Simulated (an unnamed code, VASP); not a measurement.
## Si36O65 (amorphous SiO1.8) in two plane-wave programs

One calculation is typed for both programs; each brings its own data sets. How far apart do they land? Of the first pair: The structure shown is the start of the unnamed-code relaxation below; VASP solves that cell, so the two are compared at the walk's first step.

Program: the unnamed code. Level of theory: plane waves, with VASP 6.6.1 beside it; PBE. Results are calculated unless marked as measured.

## (1) The structure

The cell holds 101 atoms: 36 Si and 65 O. Its edges and angles: a = 11.501 Å, b = 11.501 Å, c = 11.501 Å, α = 90.0°, β = 90.0°, γ = 90.0°. As first built, before any earlier steps moved the atoms or strained the cell (in the runner's words): 101 atoms (36 Si, 65 O) placed at random at 2.24 g/cm^3, melted at 5000 K for 10 ps at fixed volume with the Tersoff Si-O potential (Munetoh et al., Comput. Mater. Sci. 39, 334 (2007)). Quenched from 5000 K to 700 K at 5 K/ps and fixed volume, annealed at 1400 K for 50 ps, held 5 ps.

## (2) the unnamed code: relaxation, PBE

The unnamed code runs on its PAW soft_1 files.

The two programs are compared at the cell with which this relaxation starts, whose forces are those of its first step.

Contents of input.yaml:

```yaml
crystal:
  lattice:
    - [11.5006, 0.0, 0.0]
    - [0.0, 11.5006, 0.0]
    - [0.0, 0.0, 11.5006]
  atoms:
    - { symbol: Si, position: [0.22047, 0.43585, 0.74161] }
    - { symbol: Si, position: [0.42161, 0.33958, 0.31112] }
    - { symbol: Si, position: [0.27074, 0.98088, 0.43693] }
    - { symbol: Si, position: [0.50028, 0.41004, 0.77751] }
    - { symbol: Si, position: [0.5968, 0.20028, 0.90505] }
    - { symbol: Si, position: [0.04159, 0.82538, 0.48699] }
    - { symbol: Si, position: [0.8058, 0.54258, 0.11868] }
    - { symbol: Si, position: [0.64351, 0.77972, 0.85175] }
    - { symbol: Si, position: [0.80109, 0.40021, 0.35499] }
    - { symbol: Si, position: [0.50739, 0.54766, 0.42112] }
    - { symbol: Si, position: [0.8563, 0.18001, 0.23124] }
    - { symbol: Si, position: [0.58839, 0.31779, 0.50313] }
    - { symbol: Si, position: [0.50446, 0.99009, 0.75352] }
    - { symbol: Si, position: [0.57526, 0.16263, 0.17992] }
    - { symbol: Si, position: [0.08827, 0.22564, 0.82881] }
    - { symbol: Si, position: [0.87229, 0.98915, 0.58997] }
    - { symbol: Si, position: [0.91237, 0.91846, 0.24775] }
    - { symbol: Si, position: [0.66463, 0.5756, 0.64883] }
    - { symbol: Si, position: [0.05693, 0.27898, 0.10018] }
    - { symbol: Si, position: [0.23091, 0.02262, 0.71065] }
    - { symbol: Si, position: [0.84342, 0.19078, 0.96049] }
    - { symbol: Si, position: [0.74164, 0.41776, 0.86319] }
    - { symbol: Si, position: [0.08207, 0.55271, 0.09752] }
    - { symbol: Si, position: [0.58402, 0.68358, 0.18916] }
    - { symbol: Si, position: [0.94151, 0.21845, 0.46816] }
    - { symbol: Si, position: [0.34018, 0.56802, 0.21138] }
    - { symbol: Si, position: [0.19417, 0.66088, 0.8697] }
    - { symbol: Si, position: [0.1769, 0.22365, 0.34291] }
    - { symbol: Si, position: [0.50417, 0.92944, 0.29557] }
    - { symbol: Si, position: [0.61516, 0.03914, 0.50797] }
[... 65 atom lines left out ...]
    - { symbol: O, position: [0.01751, 0.68301, 0.48032] }
    - { symbol: O, position: [0.38293, 0.58998, 0.3403] }
    - { symbol: O, position: [0.87283, 0.27015, 0.34042] }
    - { symbol: O, position: [0.57378, 0.69022, 0.94098] }
    - { symbol: O, position: [0.45622, 0.62283, 0.12452] }
    - { symbol: O, position: [0.89347, 0.85435, 0.12244] }
kpoints:
  mp_grid: { grid: [1, 1, 1] }
hamiltonian:
  xc: pbe
  pseudopotentials: { kind: paw, paw: { folder: soft_1 } }
scf:
  occupations: { method: gaussian, width: 0.05 }
output:
  forces: true
relax:
  f_tol: 0.05
  max_steps: 150
  cell: {}
```

Launch:

```bash
> dft run input.yaml --threads 4 --pin off --max-ram 8192MiB --backend cpu --events-out ev --progress --plain --runs-dir out
```

Numbers of over 12 decimals in the logs are rounded to 6 here.

Output:

```text
Engine: dft, aarch64-unknown-linux-gnu
Pseudopotentials: kind: paw
Pseudopotential: Si, paw, valence charge 4, recommended cutoff 420 eV (normal), soft_1/Si.paw
Pseudopotential: O, paw, valence charge 6, recommended cutoff 420 eV (normal), soft_1/O.paw
Functional definition: PBE
  parameter kappa = 0.804
  parameter beta = 0.066725
  exchange = pbe_x(kappa = kappa, mu = beta*pi^2/3)
  correlation = pbe_c(beta = beta)
Crystal: 101 atoms, lattice volume = 1521.113 Å³
Basis set: ecut = 420 eV, 29711 PW (Γ), exchange–correlation on 160×160×160 points (8 copies of the dense FFT grid, shifted against one another)
Bands: 368, of which v1, the nominal top of the filled ones, is band 267 counted from 1 (266 counted from 0)
Symmetry: 1 space group operations
Space group: P1 (ITA 1), of the structure as read, at distance tolerance 1.2e-4 Å
k-points: 1
Non-local potential: Si, projectors of the file, l = 0: 2, l = 1: 2, l = 2: 1
Non-local potential: O, projectors of the file, l = 0: 2, l = 1: 2, l = 2: 1
PAW form: soft (Blöchl's): semilocal exchange-correlation on the pseudo side does not see the compensation charge
PAW one-centre angular grid: Si, 110 points (default); XC on 64 Gauss nodes
PAW one-centre angular grid: O, 110 points (default); XC on 64 Gauss nodes
Initial density: superposition of atomic densities (chi_scale 0.1, normalization cell, long waves kept (reshape's long-wave potential 0.28 eV rms))
Initial wavefunctions: pseudopotential atomic-orbital guess
Functional: x = pbe(κ = 0.804, μ = 0.219515), c = pbe(β = 0.066725)
SCF iter   1: F=—  HF=-59878.921318 eV  |F-HF|=—  |Δ(HF+E_count)|=         —  Δρ=1.14e-1  dr2=1.94e2  ethr=3.10e-3  ⟨swp⟩=6.0  Hψ=1658  notcnv=0  defer=45
preconditioner: auto → Resta (q_TF=auto, 2.292 Å⁻¹)  ε∞=3.2  [insulator: Δε(μ)=0.172 eV  Ē_g=12.940 eV  σ=0.050 eV  W_gap=0.99  n_scr=304 (ndim 8)  ℏωp=19.1 eV  f_vac=0.156  D(μ)=2.31/eV (n_scr^D=0)  ε∞_Penn≈3.2]
SCF iter   2: F=—  HF=-59828.821871 eV  |F-HF|=—  |Δ(HF+E_count)|=    5.01e1  Δρ=4.04e-2  dr2=1.46e1  ethr=3.10e-3  ⟨swp⟩=5.0  Hψ=904  notcnv=0  defer=96
SCF iter   3: F=—  HF=-59828.172914 eV  |F-HF|=—  |Δ(HF+E_count)|=   6.49e-1  Δρ=2.44e-2  dr2=1.70e1  ethr=2.74e-3  ⟨swp⟩=3.0  Hψ=445  notcnv=0  defer=90
SCF iter   4: F=—  HF=-59828.295612 eV  |F-HF|=—  |Δ(HF+E_count)|=   1.23e-1  Δρ=1.53e-2  dr2=1.04e1  ethr=2.74e-3  ⟨swp⟩=3.0  Hψ=852  notcnv=0  defer=93
SCF iter   5: F=—  HF=-59827.585260 eV  |F-HF|=—  |Δ(HF+E_count)|=   7.10e-1  Δρ=9.32e-3  dr2=4.93e0  ethr=1.95e-3  ⟨swp⟩=2.0  Hψ=425  notcnv=0  defer=94
SCF iter   6: F=—  HF=-59827.156258 eV  |F-HF|=—  |Δ(HF+E_count)|=   4.29e-1  Δρ=5.75e-3  dr2=2.26e0  ethr=9.23e-4  ⟨swp⟩=3.0  Hψ=285  notcnv=0  defer=96
SCF iter   7: F=—  HF=-59826.975767 eV  |F-HF|=—  |Δ(HF+E_count)|=   1.80e-1  Δρ=3.16e-3  dr2=5.47e-1  ethr=4.24e-4  ⟨swp⟩=3.0  Hψ=283  notcnv=0  defer=96
SCF iter   8: F=—  HF=-59826.989074 eV  |F-HF|=—  |Δ(HF+E_count)|=   1.33e-2  Δρ=4.62e-3  dr2=1.49e0  ethr=1.03e-4  ⟨swp⟩=3.0  Hψ=430  notcnv=0  defer=93  recentre
SCF iter   9: F=—  HF=-59826.974845 eV  |F-HF|=—  |Δ(HF+E_count)|=   1.42e-2  Δρ=2.75e-3  dr2=4.45e-1  ethr=1.03e-4  ⟨swp⟩=2.0  Hψ=282  notcnv=0  defer=93
SCF iter  10: F=—  HF=-59826.967717 eV  |F-HF|=—  |Δ(HF+E_count)|=   7.13e-3  Δρ=2.01e-3  dr2=2.56e-1  ethr=8.32e-5  ⟨swp⟩=1.0  Hψ=275  notcnv=0  defer=93
SCF iter  11: F=—  HF=-59826.962363 eV  |F-HF|=—  |Δ(HF+E_count)|=   5.35e-3  Δρ=2.84e-4  dr2=4.84e-3  ethr=4.79e-5  ⟨swp⟩=1.0  Hψ=275  notcnv=0  defer=93
SCF iter  12: F=—  HF=-59826.962524 eV  |F-HF|=—  |Δ(HF+E_count)|=   1.61e-4  Δρ=2.62e-4  dr2=4.36e-3  ethr=9.06e-7  ⟨swp⟩=2.0  Hψ=282  notcnv=0  defer=93
SCF iter  13: F=—  HF=-59826.962487 eV  |F-HF|=—  |Δ(HF+E_count)|=   3.67e-5  Δρ=6.48e-5  dr2=2.24e-4  ethr=8.16e-7  ⟨swp⟩=1.0  Hψ=275  notcnv=0  defer=93
SCF iter  14: F=—  HF=-59826.962486 eV  |F-HF|=—  |Δ(HF+E_count)|=   1.11e-6  Δρ=7.50e-5  dr2=3.41e-4  ethr=4.19e-8  ⟨swp⟩=2.0  Hψ=462  notcnv=0  defer=93
SCF iter  15: F=—  HF=-59826.962466 eV  |F-HF|=—  |Δ(HF+E_count)|=   2.09e-5  Δρ=3.70e-5  dr2=9.03e-5  ethr=4.19e-8  ⟨swp⟩=2.0  Hψ=279  notcnv=0  defer=93
SCF iter  16: F=—  HF=-59826.962221 eV  |F-HF|=—  |Δ(HF+E_count)|=   2.44e-4  Δρ=1.04e-5  dr2=4.27e-6  ethr=1.69e-8  ⟨swp⟩=2.0  Hψ=566  notcnv=0  defer=93
SCF iter  17: F=—  HF=-59826.962221 eV  |F-HF|=—  |Δ(HF+E_count)|=   3.25e-7  Δρ=4.13e-6  dr2=4.64e-7  ethr=7.99e-10  ⟨swp⟩=2.0  Hψ=282  notcnv=0  defer=93
SCF iter  18: F=—  HF=-59826.962221 eV  |F-HF|=—  |Δ(HF+E_count)|=   4.09e-8  Δρ=3.72e-6  dr2=9.12e-7  ethr=8.69e-11  ⟨swp⟩=3.0  Hψ=472  notcnv=0  defer=93
SCF iter  19: F=—  HF=-59826.962221 eV  |F-HF|=—  |Δ(HF+E_count)|=   2.68e-8  Δρ=1.69e-6  dr2=1.49e-7  ethr=8.69e-11  ⟨swp⟩=2.0  Hψ=282  notcnv=0  defer=93
[...]
0.002850       0.007726      -0.007951
  P = ⅓ Tr σ = -0.0004 GPa (-0.004 kbar)
--- Relaxed structure (64 steps of the walk, 62 accepted, 2 SCFs on fresh bases) ---
  F+E_penalty+E_count = -59862.39426480 eV   max|allowed force component| = 1.404e-2 eV/Å   (the final SCF, on the basis selected at the relaxed cell)
  cell:  # Å, volume = 1561.1245 Å³
    - [11.442113, -0.470822, 0.248309]
    - [-0.470822, 11.869443, 0.222577]
    - [0.248309, 0.222577, 11.523542]
  atoms:
    - { symbol: Si, position: [0.290123, 0.475403, 0.664575] }
    - { symbol: Si, position: [0.423279, 0.343112, 0.282269] }
    - { symbol: Si, position: [0.225498, 0.967753, 0.467620] }
    - { symbol: Si, position: [0.502381, 0.429831, 0.823079] }
    - { symbol: Si, position: [0.592714, 0.195227, 0.922005] }
    - { symbol: Si, position: [-0.017899, 0.826226, 0.467360] }
    - { symbol: Si, position: [0.864521, 0.536945, 0.106090] }
    - { symbol: Si, position: [0.613789, 0.793851, 0.789989] }
    - { symbol: Si, position: [0.826384, 0.403163, 0.338719] }
    - { symbol: Si, position: [0.510400, 0.561416, 0.400967] }
    - { symbol: Si, position: [0.840472, 0.158844, 0.229964] }
    - { symbol: Si, position: [0.591319, 0.321953, 0.484710] }
    - { symbol: Si, position: [0.480995, 1.013573, 0.761831] }
    - { symbol: Si, position: [0.562885, 0.152925, 0.183304] }
    - { symbol: Si, position: [0.090008, 0.226089, 0.829164] }
    - { symbol: Si, position: [0.858874, 1.013478, 0.587841] }
    - { symbol: Si, position: [0.833584, 0.889923, 0.273997] }
    - { symbol: Si, position: [0.636968, 0.589515, 0.633459] }
    - { symbol: Si, position: [0.076872, 0.258835, 0.092072] }
    - { symbol: Si, position: [0.212058, 0.00310831, 0.740307] }
    - { symbol: Si, position: [0.850088, 0.156764, 0.955610] }
    - { symbol: Si, position: [0.843629, 0.518719, 0.847644] }
    - { symbol: Si, position: [0.116909, 0.524125, 0.100646] }
    - { symbol: Si, position: [0.639688, 0.764174, 0.260779] }
[...]
- { symbol: Si, position: [0.476000, 0.938090, 0.346252] }
    - { symbol: Si, position: [0.599085, 0.072566, 0.525043] }
    - { symbol: Si, position: [0.903173, 0.567835, 0.524752] }
    - { symbol: Si, position: [0.968877, 0.385211, 0.678518] }
    - { symbol: Si, position: [0.459657, 0.632832, 0.962694] }
    - { symbol: Si, position: [0.746124, 0.774118, 0.074561] }
    - { symbol: Si, position: [0.854770, 0.938298, 0.841677] }
    - { symbol: Si, position: [0.066823, 0.825601, 0.765847] }
    - { symbol: O, position: [0.137229, 0.740974, 0.859900] }
    - { symbol: O, position: [0.246419, 0.016912, 0.594705] }
    - { symbol: O, position: [0.387759, 0.435722, 0.188414] }
    - { symbol: O, position: [0.219467, 0.573450, 0.184135] }
    - { symbol: O, position: [0.731853, 1.060226, 0.565057] }
    - { symbol: O, position: [0.567150, 0.343465, 0.613072] }
    - { symbol: O, position: [0.969282, 0.875036, 0.869420] }
    - { symbol: O, position: [0.618667, 0.630966, 0.327150] }
    - { symbol: O, position: [0.998566, 0.583325, 0.134339] }
    - { symbol: O, position: [0.155916, 0.538281, 0.964251] }
    - { symbol: O, position: [0.310647, 0.263388, 0.331480] }
    - { symbol: O, position: [0.766263, 0.568050, 0.573945] }
    - { symbol: O, position: [0.188224, 0.067288, 0.376708] }
    - { symbol: O, position: [0.883648, 1.024077, 0.724108] }
    - { symbol: O, position: [0.480819, 0.500911, 0.942040] }
    - { symbol: O, position: [0.925262, 0.302256, 0.572348] }
    - { symbol: O, position: [0.867716, 0.038885, 0.279832] }
    - { symbol: O, position: [0.704431, 0.382679, 0.408832] }
    - { symbol: O, position: [0.134832, 0.248722, 0.963124] }
    - { symbol: O, position: [0.570676, 0.966789, 0.443807] }
    - { symbol: O, position: [0.991625, 0.509273, 0.612912] }
    - { symbol: O, position: [0.343658, 0.922836, 0.404443] }
    - { symbol: O, position: [0.120226, 0.867606, 0.475567] }
    - { symbol: O, position: [0.867881, 0.398503, 0.778669] }
[...]
- { symbol: O, position: [0.922509, 0.198363, 0.095668] }
    - { symbol: O, position: [0.606418, 0.509007, 0.749727] }
    - { symbol: O, position: [-0.037987, 0.691461, 0.493890] }
    - { symbol: O, position: [0.389736, 0.593159, 0.339154] }
    - { symbol: O, position: [0.877745, 0.260511, 0.340988] }
    - { symbol: O, position: [0.568810, 0.714197, 0.904351] }
    - { symbol: O, position: [0.440778, 0.644118, 0.105452] }
    - { symbol: O, position: [0.848521, 0.865144, 0.135638] }
```

Run time: 13 min. Hardware: 4 threads of Arm Neoverse V2, shared host; peak memory 1.9 GiB.

## (3) VASP: single point, PBE, start cell, pair 1

The same cell, functional, mesh and smearing now go to VASP, with its own data sets.

Lines of VASP's logs that name or quote its potential files are left out.

Contents of INCAR:

```
SYSTEM = Si36O65
PREC = Accurate
ENCUT = 520
EDIFF = 1E-06
NELM = 120
ISMEAR = 0
SIGMA = 0.05
LREAL = Auto
ALGO = Normal
GGA = PE
NBANDS = 344
LORBIT = 11
LWAVE = .FALSE.
LCHARG = .FALSE.
ISIF = 2
LASPH = .TRUE.
GGA_COMPAT = .FALSE.
EFERMI = MIDGAP
NCORE = 2
```

Contents of POSCAR:

```
Si36O65
1.0
   11.5006000000      0.0000000000      0.0000000000
    0.0000000000     11.5006000000      0.0000000000
    0.0000000000      0.0000000000     11.5006000000
Si O
36 65
Direct
    0.2204667583      0.4358468254      0.7416134810
    0.4216127854      0.3395822827      0.3111228979
    0.2707423960      0.9808792585      0.4369337252
    0.5002782464      0.4100394762      0.7775072605
    0.5968036450      0.2002765073      0.9050484323
    0.0415891345      0.8253830235      0.4869919830
    0.8058014364      0.5425803871      0.1186807645
    0.6435142514      0.7797158409      0.8517468654
    0.8010886389      0.4002139019      0.3549901744
    0.5073909187      0.5476583830      0.4211171591
    0.8563031494      0.1800079996      0.2312401092
    0.5883866929      0.3177921152      0.5031302715
    0.5044606368      0.9900874737      0.7535172078
    0.5752569431      0.1626262978      0.1799210476
    0.0882736553      0.2256404014      0.8288089317
    0.8722936195      0.9891483923      0.5899692190
    0.9123697894      0.9184564284      0.2477522912
    0.6646261934      0.5755960559      0.6488270177
    0.0569274647      0.2789767490      0.1001773820
    0.2309096917      0.0226162113      0.7106498791
    0.8434168652      0.1907813505      0.9604890180
    0.7416395666      0.4177608125      0.8631897466
    0.0820739787      0.5527102934      0.0975166513
    0.5840217032      0.6835817262      0.1891640436
    0.9415073996      0.2184494722      0.4681581831
    0.3401822514      0.5680225380      0.2113802758
    0.1941724780      0.6608785629      0.8697024503
    0.1769038137      0.2236492009      0.3429125437
    0.5041736953      0.9294384641      0.2955671878
    0.6151592091      0.0391370885      0.5079734970
[... 65 atom lines left out ...]
    0.0175121298      0.6830078431      0.4803227658
    0.3829278472      0.5899779142      0.3403039841
    0.8728327218      0.2701511226      0.3404170217
    0.5737787594      0.6902161626      0.9409769925
    0.4562196755      0.6228283742      0.1245239379
    0.8934664278      0.8543467297      0.1224370902
```

Contents of KPOINTS:

```
Automatic mesh
0
Gamma
1 1 1
0 0 0
```

PAW data sets: Si and O (PBE family, release 64).

Launch:

```bash
> mpirun -np 8 vasp_gam
```

Output:

```text
[banner, memory and clock lines left out]
running    8 mpi-ranks, on    1 nodes
[...]
LDA part: xc-table for (Slater+PW92), standard interpolation
 POSCAR, INCAR and KPOINTS ok, starting setup
[...]
entering main loop
       N       E                     dE             d eps       ncg     rms          rms(c)
DAV:   1     0.483300298052E+04    0.48330E+04   -0.30923E+05   704   0.149E+03
DAV:   2    -0.378479010233E+03   -0.52115E+04   -0.50522E+04   848   0.363E+02
DAV:   3    -0.830509851544E+03   -0.45203E+03   -0.44649E+03   832   0.113E+02
DAV:   4    -0.841620638269E+03   -0.11111E+02   -0.11027E+02   840   0.182E+01
[...]
DAV:  21    -0.733502843657E+03    0.29846E-05   -0.29926E-06   640   0.327E-03    0.431E-03
DAV:  22    -0.733502842253E+03    0.14045E-05   -0.11633E-06   528   0.246E-03    0.206E-03
DAV:  23    -0.733502842154E+03    0.98880E-07   -0.73345E-07   544   0.137E-03
   1 F= -.73350284E+03 E0= -.73347939E+03  d E =-.469116E-01
```

Parts of OUTCAR (step 3):

```text
  Total       32.5840898     60.2926312      6.0028637      5.4981664      3.0740557     32.8198008
  in kB       34.3205849     63.5057902      6.3227727      5.7911787      3.2378805     34.5688576
  external PRESSURE =      34.7163826 kB  Pullay stress =       0.0000000 kB

 POSITION                                       TOTAL-FORCE (eV/Angst)
 -----------------------------------------------------------------------------------
      2.53550      5.01250      8.52900         5.080613     -2.153053     -1.350520
      4.84880      3.90540      3.57810        -4.585761     -1.181538     -3.044087
      3.11370     11.28070      5.02500        -1.423176      0.459211     -2.020403
      5.75350      4.71570      8.94180        -3.184962      0.025597     -1.215314
      6.86360      2.30330     10.40860        -1.804696     -2.903730      0.879156
      0.47830      9.49240      5.60070         2.131941     -0.859540     -4.344766
      9.26720      6.24000      1.36490         1.149100     -0.051302     -1.085780
      7.40080      8.96720      9.79560        -4.040980     -3.864756     -3.402871
[...]
11.18020     10.37640      9.63820         1.992740     -0.867057      0.578371
      6.78600      7.14150      3.65170         0.435573     -1.163909      1.295590
     10.89440      6.60720      1.62060        -1.022357      0.343888      0.525144
      1.28500      7.21490     11.27300        -0.255643      0.439236     -0.533593
      3.62690      2.99730      4.22580         0.752673      2.409036      0.228625
[...]
-----------------------------------------------------------------------------------
    total drift:                               -0.036982      0.016114     -0.023839

  FREE ENERGIE OF THE ION-ELECTRON SYSTEM (eV)
  ---------------------------------------------------
  free  energy   TOTEN  =      -733.5028421536 eV

  energy  without entropy=     -733.4559305243  energy(sigma->0) =     -733.47938634

[... 3 further parts left out ...]
[key lines of the parts left out:]
E-fermi :   5.0910
```

The run ends at a pressure of 3.47 GPa, with forces up to 8.9 eV/Å.

## (4) Comparison

Known differences besides the potentials themselves: the cutoff is 420 eV in the unnamed code and 520 eV in VASP (PREC = Accurate, projectors in real space). Total energies have different zeros and are not compared.

Forces on 10 of the 101 atoms, those with the largest forces and the largest differences (eV/Å; atoms numbered as in POSCAR):

```
atom         unnamed x, y, z            VASP x, y, z
 Si1   5.109, -2.120, -1.333   5.081, -2.153, -1.351
 Si2  -4.599, -1.170, -3.056  -4.586, -1.182, -3.044
 Si8  -4.046, -3.858, -3.401  -4.041, -3.865, -3.403
Si10   -0.574, 5.147, -1.357   -0.583, 5.162, -1.340
Si12   -1.232, -1.748, 6.365   -1.252, -1.740, 6.379
Si26  -2.374, -1.503, -0.504  -2.406, -1.472, -0.567
Si35   -0.146, 3.084, -0.997   -0.206, 3.091, -0.941
 O42   0.460, -2.007, -5.704   0.465, -2.004, -5.698
 O67     0.812, 1.376, 0.357     0.832, 1.351, 0.410
 O75    5.170, 6.730, -2.509    5.193, 6.744, -2.515
```

The forces differ by 19 meV/Å r.m.s., which is 1.1 % of the r.m.s. force of 1.758 eV/Å (both taken over all components).

## (5) the unnamed code: relaxation, PBE

This run makes the geometry at which the two programs are then compared. The cell compared in this pair holds 1561.12 Å³, against 1521.11 Å³ for the pair before.

The structure compared here is the end of the unnamed-code relaxation.

This is the run of step 2 again, met here at its other cell.

[end of part 1 of 2]

[Lines on the potential files, build, host, timing and source positions are cut from VASP's logs without a mark.]

[Logs are printed without paths, hosts, clocks, repeated set-up lines and the standing remarks that a program may print on its own settings, such as how far it seeks lower states.]

[Hosts, paths, dates, database ids (printed as entryN), source tags and the programs' standing remarks are cut or masked in the printed files.]

[VASP runs that did not converge can be left out without a line of their own.]
